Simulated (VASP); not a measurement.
Write the native input for VASP 6.6.1 that does the following.

| Property | Result |
| --- | --- |
| Task | single point |
| Functional | PBE |
| Potentials or basis | VASP PAW PBE potentials, release 54 (Ag, Zn) |
| Cutoff | 600 eV |
| k mesh | 8 × 8 × 1 |
| Occupations | fermi-dirac, width 0.05 eV |
| Spin | no spin polarisation |
| Dipole correction | yes |
| Further INCAR settings | ALGO = Fast; EDIFF = 1e-06 |

The structure of Zn3Ag4 lies in POSCAR:

```
Zn3Ag4
1.0
    2.8722559075      0.0000000000      0.0000000000
    1.4357104461      2.4876875835      0.0000000000
    0.0000000000      0.0000000000     28.2526549104
Ag Zn
4 3
Direct
    0.3377031647      0.3377031647      0.2654617778
    0.3435403454      0.3435403454      0.4218205926
    0.3493775260      0.3493775260      0.5781794074
    0.3552147067      0.3552147067      0.7345382222
    0.6739752025      0.6739752025      0.3436408506
    0.6798123832      0.6798123832      0.4999996654
    0.6856495639      0.6856495639      0.6563584802
```

One way to write it, as run:

INCAR

```
SYSTEM = Zn3Ag4
PREC = Accurate
ENCUT = 600
EDIFF = 1E-6
ISMEAR = -1
SIGMA = 0.05
LREAL = .FALSE.
LASPH = .TRUE.
NELM = 100
ALGO = Fast
ISIF = 2
LWAVE = .FALSE.
LCHARG = .FALSE.
LDIPOL = .TRUE.
IDIPOL = 3
DIPOL = 0.5 0.5 0.500
GGA = PE
```

KPOINTS

```
Automatic mesh
0
G
  8 8 1
  0 0 0
```

Potentials or basis: VASP PAW PBE potentials, release 54 (Ag, Zn).

Launch:

```bash
$ cat potpaw_PBE.54/Ag/POTCAR potpaw_PBE.54/Zn/POTCAR > POTCAR
$ mpirun -np 1 vasp_std > vasp.out
```

It gave:

The largest force is 0.112 eV/Å and the band gap on the k mesh is none (metal or under the smearing width).

It took 7.9 min on 1 thread of AMD EPYC 7R43 64-Core Processor (Zen 3), on a shared host, peak memory 0.45 GiB.
